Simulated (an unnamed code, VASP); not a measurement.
## Li3Sb in two plane-wave programs

Wanted: the spread between two codes on one cell, functional and k mesh. The cell is taken from a series of runs on this material, whose earlier steps may have relaxed, scaled, displaced or heated it; both programs get it as it stands.

Calculated with the unnamed code; plane waves, with VASP 6.6.1 beside it; PBEsol with D3(BJ).

**1. The starting structure**

It takes space group Fm-3m (No. 225, cubic). Conventional cell: a = 6.545 Å, b = 6.545 Å, c = 6.545 Å, α = 90.00°, β = 90.00°, γ = 90.00°. Nearest to Li lie 8 Li at 2.83 Å. Nearest to Li lie 4 Sb at 2.83 Å and 4 Li at 2.83 Å. Nearest to Sb lie 8 Li at 2.83 Å. Farther neighbours are not listed.

Coordinates:

```cif
data_structure
_symmetry_space_group_name_H-M 'Fm-3m'
_symmetry_Int_Tables_number 225
_cell_length_a 6.5449
_cell_length_b 6.5449
_cell_length_c 6.5449
_cell_angle_alpha 90.000
_cell_angle_beta 90.000
_cell_angle_gamma 90.000
_cell_volume 280.36
loop_
_atom_site_label
_atom_site_type_symbol
_atom_site_symmetry_multiplicity
_atom_site_Wyckoff_symbol
_atom_site_fract_x
_atom_site_fract_y
_atom_site_fract_z
_atom_site_occupancy
Li1 Li 4 b 0.50000 0.00000 0.00000 1
Li2 Li 8 c 0.25000 0.25000 0.75000 1
Sb1 Sb 4 a 0.00000 0.00000 0.00000 1
```

**2. The unnamed code: relaxation of cell and atoms, PBEsol with D3(BJ)**

The unnamed code runs on its default PAW (the set named soft_2) files.

The relaxed volume is the usual yardstick between codes: in a stiff, nearly cubic crystal its relative difference is about their pressure difference at one cell divided by the bulk modulus.

Input file input.yaml:

```yaml
crystal:
  lattice:
    - [0.0, 3.2724613356, 3.2724613356]
    - [3.2724613356, 0.0, 3.2724613356]
    - [3.2724613356, 3.2724613356, 0.0]
  atoms:
    - { symbol: Li, position: [0.5, 0.5, 0.5] }
    - { symbol: Li, position: [0.75, 0.75, 0.75] }
    - { symbol: Li, position: [0.25, 0.25, 0.25] }
    - { symbol: Sb, position: [0.0, 0.0, 0.0] }
kpoints:
  mp_grid: { grid: [6, 6, 6] }
hamiltonian:
  xc: pbesol
  dispersion: d3bj
scf:
  occupations: { method: gaussian, width: 0.02 }
output:
  forces: true
  stress: true
  eigenvalues: true
relax:
  adjacent_minimum: "off"
  f_tol: 0.005
  max_steps: 60
  cell: { stress_tol: 0.03 }
```

Run with:

```console
$ dft run input.yaml --threads 4 --pin off --max-ram 8192MiB --backend cpu --events-out ev --progress --plain --runs-dir out
```

Numbers of over 12 decimals in the logs are rounded to 6 here.

The log of the run:

```text
Engine: dft, x86_64-unknown-linux-gnu
Pseudopotentials: kind: paw
Pseudopotential: Li, paw, valence charge 3, recommended cutoff 420 eV (normal), Li.paw
Pseudopotential: Sb, paw, valence charge 15, recommended cutoff 420 eV (normal), Sb.paw
Functional definition: PBEsol
  exchange = pbesol_x
  correlation = pbesol_c
Crystal: 4 atoms, lattice volume = 70.090 Å³
Basis set: ecut = 420 eV, 1363 PW (Γ), exchange–correlation on 64×64×64 points (8 copies of the dense FFT grid, shifted against one another)
Bands: 16, of which v1, the nominal top of the filled ones, is band 12 counted from 1 (11 counted from 0)
Symmetry: 48 space group operations
Space group: Fm-3m (ITA 225), of the structure as read, at distance tolerance 4.1e-5 Å
k-points: 16 of 216
Non-local potential: Li, projectors of the file, l = 0: 3, l = 1: 2, l = 2: 1
Non-local potential: Sb, projectors of the file, l = 0: 2, l = 1: 2, l = 2: 2, l = 3: 2
PAW form: soft (Blöchl's): semilocal exchange-correlation on the pseudo side does not see the compensation charge
PAW frozen core: Sb, regenerated for the run's functional, and the local potential with it (the file was generated under x = pbe(κ = 0.804, μ = 0.219515), c = pbe(β = 0.066725))
PAW one-centre angular grid: Li, 110 points (default); XC on 64 Gauss nodes
PAW one-centre angular grid: Sb, 590 points (default); XC on 64 Gauss nodes
Initial density: superposition of atomic densities (neutral atoms: chi_scale 0, normalization atom), corrected by the library's trained network
Initial wavefunctions: pseudopotential atomic-orbital guess
Functional: x = pbesol(κ = 0.804, μ = 0.123457), c = pbesol(β = 0.046)
SCF iter   1: F=—  HF=-7020.810596 eV  |F-HF|=—  |Δ(HF+E_count)|=         —  Δρ=3.28e-3  dr2=9.27e-3  ethr=1.77e-3  ⟨swp⟩=5.9  Hψ=1309  notcnv=0
preconditioner: auto → none  [insulator: Δε(μ)=0.663 eV  Ē_g=7.421 eV  σ=0.020 eV  W_gap=1.00  n_scr=14 (ndim 8)  ℏωp=12.5 eV  f_vac=0.000  D(μ)=0.00/eV (n_scr^D=0)  ε∞_Penn≈3.9]
SCF iter   2: F=—  HF=-7020.805516 eV  |F-HF|=—  |Δ(HF+E_count)|=   5.08e-3  Δρ=1.30e-3  dr2=7.36e-4  ethr=3.86e-5  ⟨swp⟩=2.7  Hψ=525  notcnv=0
SCF iter   3: F=—  HF=-7020.805369 eV  |F-HF|=—  |Δ(HF+E_count)|=   1.46e-4  Δρ=2.91e-4  dr2=3.47e-5  ethr=3.07e-6  ⟨swp⟩=2.0  Hψ=452  notcnv=0
SCF iter   4: F=—  HF=-7020.805389 eV  |F-HF|=—  |Δ(HF+E_count)|=   1.98e-5  Δρ=1.10e-4  dr2=1.35e-5  ethr=1.45e-7  ⟨swp⟩=2.0  Hψ=400  notcnv=0
iter 5 did not close the SCF: its close was put off for the readings that it lacked (scf_convergence_deferred on its scf_iter line)
SCF iter   5: F=-7020.805383 eV  HF=-7020.805383 eV  |F-HF|=4.71e-8  |Δ(HF+E_count)|=   6.30e-6  Δρ=1.08e-5  dr2=8.19e-8  ethr=5.62e-8  ⟨swp⟩=2.0  Hψ=400  notcnv=0
SCF iter   6: F=-7020.805383 eV  HF=-7020.805383 eV  |F-HF|=5.97e-9  |Δ(HF+E_count)|=  4.16e-10  Δρ=2.48e-6  dr2=6.93e-9  ethr=3.41e-10  ⟨swp⟩=3.5  Hψ=1134  notcnv=0
SCF 1 converged in 6 iterations: F = -7020.805383 eV  dr2 = 6.93e-9
  greatest PAW one-centre occupation: 1.000 electrons in one spin orbital (limit 2), on the Li atom at site 2 (counted from 0), in its partial waves of l = 0
relax step   1: F+E_penalty+E_count = -7020.80538268 eV  Δ(F+E_penalty+E_count) = +0.000e0 eV  max|allowed force component| = 1.850e-17 eV/Å  Δτ_max = 0.0000 Å  P = -3.471 GPa  Ω = 70.090 Å³  (6 SCF iters, dr2 threshold 1.00e-7 eV, accepted)
[...]
relax step   2: F+E_penalty+E_count = -7020.88350361 eV  Δ(F+E_penalty+E_count) = -7.812e-2 eV  max|allowed force component| = 2.544e-17 eV/Å  Δτ_max = 0.0000 Å  P = +1.334 GPa  Ω = 60.925 Å³  energy of the carried Pulay correction = +1.004e-3 eV  (5 SCF iters, dr2 threshold 4.00e-7 eV, accepted)
[...]
relax step   3: F+E_penalty+E_count = -7020.89101361 eV  Δ(F+E_penalty+E_count) = -7.510e-3 eV  max|allowed force component| = 5.320e-17 eV/Å  Δτ_max = 0.0000 Å  P = -0.203 GPa  Ω = 63.220 Å³  energy of the carried Pulay correction = +7.395e-4 eV  (5 SCF iters, dr2 threshold 4.00e-7 eV, accepted)
[...]
relax step   4: F+E_penalty+E_count = -7020.89125664 eV  Δ(F+E_penalty+E_count) = -2.430e-4 eV  max|allowed force component| = 3.354e-17 eV/Å  Δτ_max = 0.0000 Å  P = -0.009 GPa  Ω = 62.907 Å³  energy of the carried Pulay correction = +7.749e-4 eV  (4 SCF iters, dr2 threshold 1.03e-7 eV, accepted)
[...]
relax step   5: F+E_penalty+E_count = -7020.89040001 eV  Δ(F+E_penalty+E_count) = +8.566e-4 eV  max|allowed force component| = 1.850e-17 eV/Å  Δτ_max = 0.0000 Å  P = -0.008 GPa  Ω = 62.907 Å³  stress off target by 8.08e-3 GPa  SCF on the basis re-selected at this cell (its energy is not comparable with the rows above)  (7 SCF iters)
basis re-selected at this cell: Δ(F+E_penalty+E_count) = +8.566e-4 eV, ΔP = +0.001 GPa vs the last step (what re-selecting the basis moved, of the pressure what is left beyond the Pulay correction that the steps carried, after the strain that the cell walked since its last selection, with what the two solves' SCF thresholds leave and, on support functions, any second-order correction that the steps lacked; it is no measure of the basis error at this ecutwfc). The dense FFT grid was sized anew with the basis: this SCF ran on 30×30×30 points, the steps before it on 32×32×32, so part of this shift can come from that change (see relax.cell in the input reference). [rest of the remark cut]
SCF converged after 7 iterations
Free energy (F): -7020.890400 eV
Harris-Foulkes:  -7020.890400 eV  (|F-HF|=9.09e-13)
Internal energy: -7020.890400 eV  (E = F + TS)
E sigma→0 (E₀):  -7020.890400 eV
Fermi energy:    6.882407 eV
--- Per-component energies (eV) ---
  E_band       = -428.105689
  E_kinetic    = 277.720239
  E_local      = -2067.060051  (includes V_loc(G=0)·N_el)
  E_nonlocal   = 266.407176
  E_hartree    = 884.479252
  E_xc         = -171.369007
  E_vxc        = -140.760117  (∫ρ·V_xc dr)
  E_paw        = -4560.756119  (= ΣΔE_a)
  E_vpaw       = -533.371516  (= ΣTr[D̂ρ^β])
  E_aug_tail   = 0.000051  (compensation charges beyond the density's cutoff)
  E_ewald      = -1649.397763
  E_disp       = -1.246036  (pairwise vdW)
  E_core_change = 0.331857  (= ΣΔE_core)
  E_smearing   = -0.000000  (= −TS)
  E_closure    = 0.000000  (closes the sum)
  Σ components = -7020.890400   (vs F -7020.890400, Δ=0.00e0)
--- Forces (eV/Å), atoms counted from 1 ---
  atom   1  Li     0.00000000    -0.00000000    -0.00000000
  atom   2  Li    -0.00000000    -0.00000000    -0.00000000
  atom   3  Li    -0.00000000     0.00000000     0.00000000
  atom   4  Sb     0.00000000    -0.00000000    -0.00000000
  max |Σ_I F_I| component: 3.70e-17 eV/Å
--- Stress (GPa, compression-positive) ---
       -0.008082      -0.000000      -0.000000
       -0.000000      -0.008082      -0.000000
       -0.000000      -0.000000      -0.008082
  P = ⅓ Tr σ = -0.0081 GPa (-0.081 kbar)
--- Band table (eV; the first three rows and the last of 16) ---
  k-point 0: bands = [... 8 lower, -3.2315, 6.5001, 6.5001, 6.5001, 9.4513, 9.4513, 9.4513, 9.4880]
  k-point 1: bands = [... 8 lower, -3.0719, 4.8893, 6.2288, 6.2288, 9.3694, 9.7962, 9.7962, 11.0188]
  k-point 2: bands = [... 8 lower, -2.6867, 3.0561, 5.8770, 5.8770, 9.0529, 9.0529, 9.2309, 12.4627]
  k-point 15: bands = [... 8 lower, -2.1124, 3.0603, 3.6524, 3.7694, 8.5107, 10.6983, 11.4405, 13.1148]
--- Relaxed structure (4 steps of the walk, 4 accepted, 1 SCFs on fresh bases) ---
  F+E_penalty+E_count = -7020.89040001 eV   max|allowed force component| = 1.850e-17 eV/Å   (the final SCF, on the basis selected at the relaxed cell)
  cell:  # Å, volume = 62.9071 Å³
    - [0, 3.156626, 3.156626]
    - [3.156626, 0, 3.156626]
    - [3.156626, 3.156626, 0]
  atoms:
    - { symbol: Li, position: [0.5, 0.5, 0.5] }
    - { symbol: Li, position: [0.750000, 0.750000, 0.750000] }
    - { symbol: Li, position: [0.25, 0.25, 0.25] }
    - { symbol: Sb, position: [0, 0, 0] }
```

Run time: 2 s. Hardware: 4 threads of Intel Xeon Platinum 8375C at 2.90GHz (Ice Lake), shared host; peak memory 0.43 GiB.

**3. VASP: relaxation of cell and atoms, PBEsol with D3(BJ)**

The same cell, functional, mesh and smearing now go to VASP, with its own data sets.

Lines of VASP's logs that name or quote its potential files are left out.

Input file INCAR:

```
PREC = Accurate
ENCUT = 600
EDIFF = 1E-7
ISMEAR = 0
SIGMA = 0.02
LREAL = F
LASPH = T
NELM = 80
ALGO = Normal
ISIF = 3
LWAVE = F
LCHARG = F
GGA = PS
IVDW = 12
IBRION = 2
NSW = 80
EDIFFG = -0.005
```

Input file POSCAR:

```
Li3Sb
1.0
    0.0000000000      3.2724613356      3.2724613356
    3.2724613356      0.0000000000      3.2724613356
    3.2724613356      3.2724613356      0.0000000000
Li Sb
3 1
Direct
    0.5000000000      0.5000000000      0.5000000000
    0.7500000000      0.7500000000      0.7500000000
    0.2500000000      0.2500000000      0.2500000000
    0.0000000000      0.0000000000      0.0000000000
```

Input file KPOINTS:

```
Automatic mesh
0
Gamma
  6 6 6
```

Potentials, in the order of the species: Li_sv and Sb (PBE family, release 64).

Run with:

```console
$ mpirun -np 1 vasp_std > vasp.out
```

The log of the run:

```text
[banner, memory and clock lines left out]
POSCAR found type information on POSCAR LiSb
 POSCAR found :  2 types and       4 ions
|                                                                             |
|                                                                             |
|     You enforced a specific xc type in the INCAR file but a different       |
|     [... a line on the potential file left out ...]
|     I HOPE YOU KNOW WHAT YOU ARE DOING!                                     |
|                                                                             |

 LDA part: xc-table for (Slater+PW92), standard interpolation
 POSCAR, INCAR and KPOINTS ok, starting setup
 FFT: planning ... GRIDC
 FFT: planning ... GRID_SOFT
 FFT: planning ... GRID
 WAVECAR not read
 entering main loop
N       E                     dE             d eps       ncg     rms          rms(c)
DAV:   1     0.448823808378E+02    0.44882E+02   -0.68786E+03   352   0.134E+03
DAV:   2    -0.307330223216E+01   -0.47956E+02   -0.46340E+02   387   0.245E+02
DAV:   3    -0.127986392664E+02   -0.97253E+01   -0.96623E+01   686   0.608E+01
DAV:   4    -0.131356272972E+02   -0.33699E+00   -0.33670E+00   457   0.193E+01
DAV:   5    -0.131567814790E+02   -0.21154E-01   -0.21152E-01   592   0.351E+00    0.311E+00
DAV:   6    -0.130874510048E+02    0.69330E-01   -0.54188E-02   477   0.163E+00    0.182E+00
DAV:   7    -0.130598013613E+02    0.27650E-01   -0.55355E-02   539   0.147E+00    0.277E-01
DAV:   8    -0.130596363209E+02    0.16504E-03   -0.13045E-02   483   0.863E-01    0.969E-02
DAV:   9    -0.130596742971E+02   -0.37976E-04   -0.36303E-04   547   0.160E-01    0.863E-02
DAV:  10    -0.130596253805E+02    0.48917E-04   -0.10722E-04   626   0.821E-02    0.566E-02
DAV:  11    -0.130596256726E+02   -0.29201E-06   -0.17019E-05   536   0.384E-02    0.117E-02
DAV:  12    -0.130596288553E+02   -0.31828E-05   -0.51798E-06   567   0.177E-02    0.449E-03
DAV:  13    -0.130596300181E+02   -0.11627E-05   -0.64851E-07   563   0.725E-03    0.198E-03
DAV:  14    -0.130596309239E+02   -0.90581E-06   -0.94175E-08   338   0.237E-03    0.661E-04
DAV:  15    -0.130596312176E+02   -0.29370E-06   -0.17244E-08   251   0.126E-03    0.254E-04
DAV:  16    -0.130596312942E+02   -0.76616E-07   -0.68334E-09   248   0.822E-04
   1 F= -.14174804E+02 E0= -.14174804E+02  d E =-.141748E+02
[...]
2 F= -.14238064E+02 E0= -.14238064E+02  d E =-.632600E-01
[...]
3 F= -.14258359E+02 E0= -.14258359E+02  d E =-.835553E-01
       N       E                     dE             d eps       ncg     rms          rms(c)
DAV:   1    -0.130140807850E+02    0.66432E-02   -0.12829E-02   385   0.988E-01    0.169E-01
DAV:   2    -0.130137961639E+02    0.28462E-03   -0.26798E-03   502   0.457E-01    0.134E-01
DAV:   3    -0.130135774500E+02    0.21871E-03   -0.53383E-04   392   0.143E-01    0.304E-02
DAV:   4    -0.130135738955E+02    0.35546E-05   -0.43846E-05   546   0.505E-02    0.177E-02
DAV:   5    -0.130135725112E+02    0.13843E-05   -0.25456E-06   652   0.134E-02    0.363E-03
DAV:   6    -0.130135725303E+02   -0.19091E-07   -0.80232E-07   462   0.748E-03
   4 F= -.14258596E+02 E0= -.14258596E+02  d E =-.837920E-01
[... lines that VASP prints between these steps are left out, but for these:]
 ZBRENT: extrapolating
 reached required accuracy - stopping structural energy minimisation
```

Parts of OUTCAR (step 3):

```text
 ion  position               nearest neighbor table
   1  0.500  0.500  0.500-
   2  0.750  0.750  0.750-   4 2.83   4 2.83   4 2.83   4 2.83
   3  0.250  0.250  0.250-   4 2.83   4 2.83   4 2.83   4 2.83
   4  0.000  0.000  0.000-   2 2.83   3 2.83   2 2.83   2 2.83   2 2.83   3 2.83   3 2.83   3 2.83

----------------------------------------------------------------------------------------

  volume of cell :      70.0896

  direct lattice vectors                    reciprocal lattice vectors
     0.000000000  3.272461336  3.272461336    -0.152790193  0.152790193  0.152790193
     3.272461336  0.000000000  3.272461336     0.152790193 -0.152790193  0.152790193
     3.272461336  3.272461336  0.000000000     0.152790193  0.152790193 -0.152790193

 Following reciprocal coordinates:
            Coordinates               Weight
  0.000000  0.000000  0.000000      1.000000
  0.166667  0.000000  0.000000      8.000000
  0.333333  0.000000  0.000000      8.000000
  0.500000  0.000000  0.000000      4.000000
  0.166667  0.166667  0.000000      6.000000
  0.333333  0.166667  0.000000     24.000000
  0.500000  0.166667  0.000000     24.000000
 -0.333333  0.166667  0.000000     24.000000
 -0.166667  0.166667  0.000000     12.000000
  0.333333  0.333333  0.000000      6.000000
  0.500000  0.333333  0.000000     24.000000
 -0.333333  0.333333  0.000000     12.000000
  0.500000  0.500000  0.000000      3.000000
[...]
E-fermi :   4.8883

 val. band max:        4.7949669131   @ k =   0.0000   0.0000   0.0000
 cond. band min:       5.5538830433   @ k =   0.5000   0.5000   0.0000
 fundamental gap:      0.7589161302
 Fermi energy:         4.8883470404

 k-point     1 :       0.0000    0.0000    0.0000
  band No.  band energies     occupation
      1     -41.3415      2.00000
      2     -40.5217      2.00000
      3     -40.5065      2.00000
      4      -4.9255      2.00000
      5       4.7950      2.00000
      6       4.7950      2.00000
      7       4.7950      2.00000
      8       7.7270      0.00000
      9       7.7270      0.00000
     10       7.7271      0.00000
     11       7.8065      0.00000

 k-point     2 :       0.1667    0.0000    0.0000
  band No.  band energies     occupation
      1     -41.3413      2.00000
      2     -40.5208      2.00000
      3     -40.5078      2.00000
      4      -4.7649      2.00000
      5       3.1806      2.00000
      6       4.5217      2.00000
      7       4.5217      2.00000
      8       7.6670      0.00000
      9       8.0736      0.00000
     10       8.0736      0.00000
     11       9.2890      0.00000

 k-point     3 :       0.3333    0.0000    0.0000
  band No.  band energies     occupation
      1     -41.3409      2.00000
      2     -40.5181      2.00000
      3     -40.5106      2.00000
      4      -4.3770      2.00000
      5       1.3435      2.00000
      6       4.1688      2.00000
      7       4.1688      2.00000
      8       7.3291      0.00000
      9       7.3291      0.00000
     10       7.5287      0.00000
     11      10.7538      0.00000

------------------------ aborting loop because EDIFF is reached ----------------------------------------

 Edisp (eV)   -1.24502

 E8    (eV) :    -0.8227

  FORCE on cell =-STRESS in cart. coord.  units (eV):
  Direction    XX          YY          ZZ          XY          YZ          ZX
  --------------------------------------------------------------------------------------
  augment    36.32133    36.32133    36.32133     0.00009     0.00009     0.00009
  -------------------------------------------------------------------------------------
  Total       0.00600     0.00600     0.00600    -0.00000    -0.00000    -0.00000
  in kB       0.15273     0.15273     0.15273    -0.00000    -0.00000    -0.00000
  external pressure =        0.15 kB  Pullay stress =        0.00 kB

 VOLUME and BASIS-vectors are now :
 -----------------------------------------------------------------------------
  energy-cutoff  :      600.00
  volume of cell :       62.94
      direct lattice vectors                 reciprocal lattice vectors
    -0.000000000  3.157176920  3.157176920    -0.158369332  0.158369332  0.158369332
     3.157176920 -0.000000000  3.157176920     0.158369332 -0.158369332  0.158369332
     3.157176920  3.157176920  0.000000000     0.158369332  0.158369332 -0.158369332

 POSITION                                       TOTAL-FORCE (eV/Angst)
 -----------------------------------------------------------------------------------
      3.15718      3.15718      3.15718         0.000000      0.000000      0.000000
      4.73577      4.73577      4.73577        -0.000000     -0.000000     -0.000000
      1.57859      1.57859      1.57859         0.000000      0.000000      0.000000
     -0.00000      3.15718      3.15718         0.000000      0.000000      0.000000
 -----------------------------------------------------------------------------------
    total drift:                               -0.000000     -0.000000      0.000000

  FREE ENERGIE OF THE ION-ELECTRON SYSTEM (eV)
  ---------------------------------------------------
  free  energy   TOTEN  =       -14.2585958308 eV

  energy  without entropy=      -14.2585958308  energy(sigma->0) =      -14.25859583

 reached required accuracy - stopping structural energy minimisation

[... 13 further parts left out ...]
```

CONTCAR:

```
Li3Sb
   1.00000000000000
    -0.0000000000000000    3.1571769204580837    3.1571769204580837
     3.1571769204580837   -0.0000000000000000    3.1571769204580837
     3.1571769204580837    3.1571769204580837    0.0000000000000000
  Li              Sb
     3     1
Direct
     0.5000000000000000    0.5000000000000000    0.5000000000000000
     0.7500000000000000    0.7500000000000000    0.7500000000000000
     0.2500000000000000    0.2500000000000000    0.2500000000000000
     1.0000000000000000    0.0000000000000000    0.0000000000000000
```

**4. Side by side**

Known differences besides the potentials themselves: the data sets hold 24 valence electrons in the unnamed code (on its default PAW (the set named soft_2) files) and 14 in VASP; the cutoff is 420 eV in the unnamed code and 600 eV in VASP; the unnamed code makes its cores anew for this functional, VASP keeps those of its PBE data sets; the unnamed code adds a Pulay correction to the stress that steers its cell, VASP none. Total energies have different zeros and are not compared.

Compared:

```
                                         quantity  unnamed  VASP  difference
                                      volume (Å³)   62.91  62.94     -0.05 %
edge a after relaxation, in the typed setting (Å)   4.464  4.465     -0.02 %
```

**5. Outcome**

```yaml
difference_in_volume_relaxation_of_cell_and_atoms_pbesol_with_d3_bj: -0.052 %
```

The difference in volume is -0.052 % (relaxation of cell and atoms, PBEsol with D3(BJ)), within the 1.2 % picked in this series as the mark of a large difference, as far as the stopping tolerances let one tell. The data sets hold unlike numbers of valence electrons (24 in the unnamed code and 14 in VASP), so part of the differences may come from the potentials. Such differences can come from data sets, numerical settings and the points named under the comparisons, not from the functional's error against experiment.

[Lines on the potential files, build, host, timing and source positions are cut from VASP's logs without a mark.]

[Logs are printed without paths, hosts, clocks, repeated set-up lines and the standing remarks that a program may print on its own settings, such as how far it seeks lower states.]

[Hosts, paths, dates, database ids (printed as entryN), source tags and the programs' standing remarks are cut or masked in the printed files.]

[VASP runs that did not converge can be left out without a line of their own.]
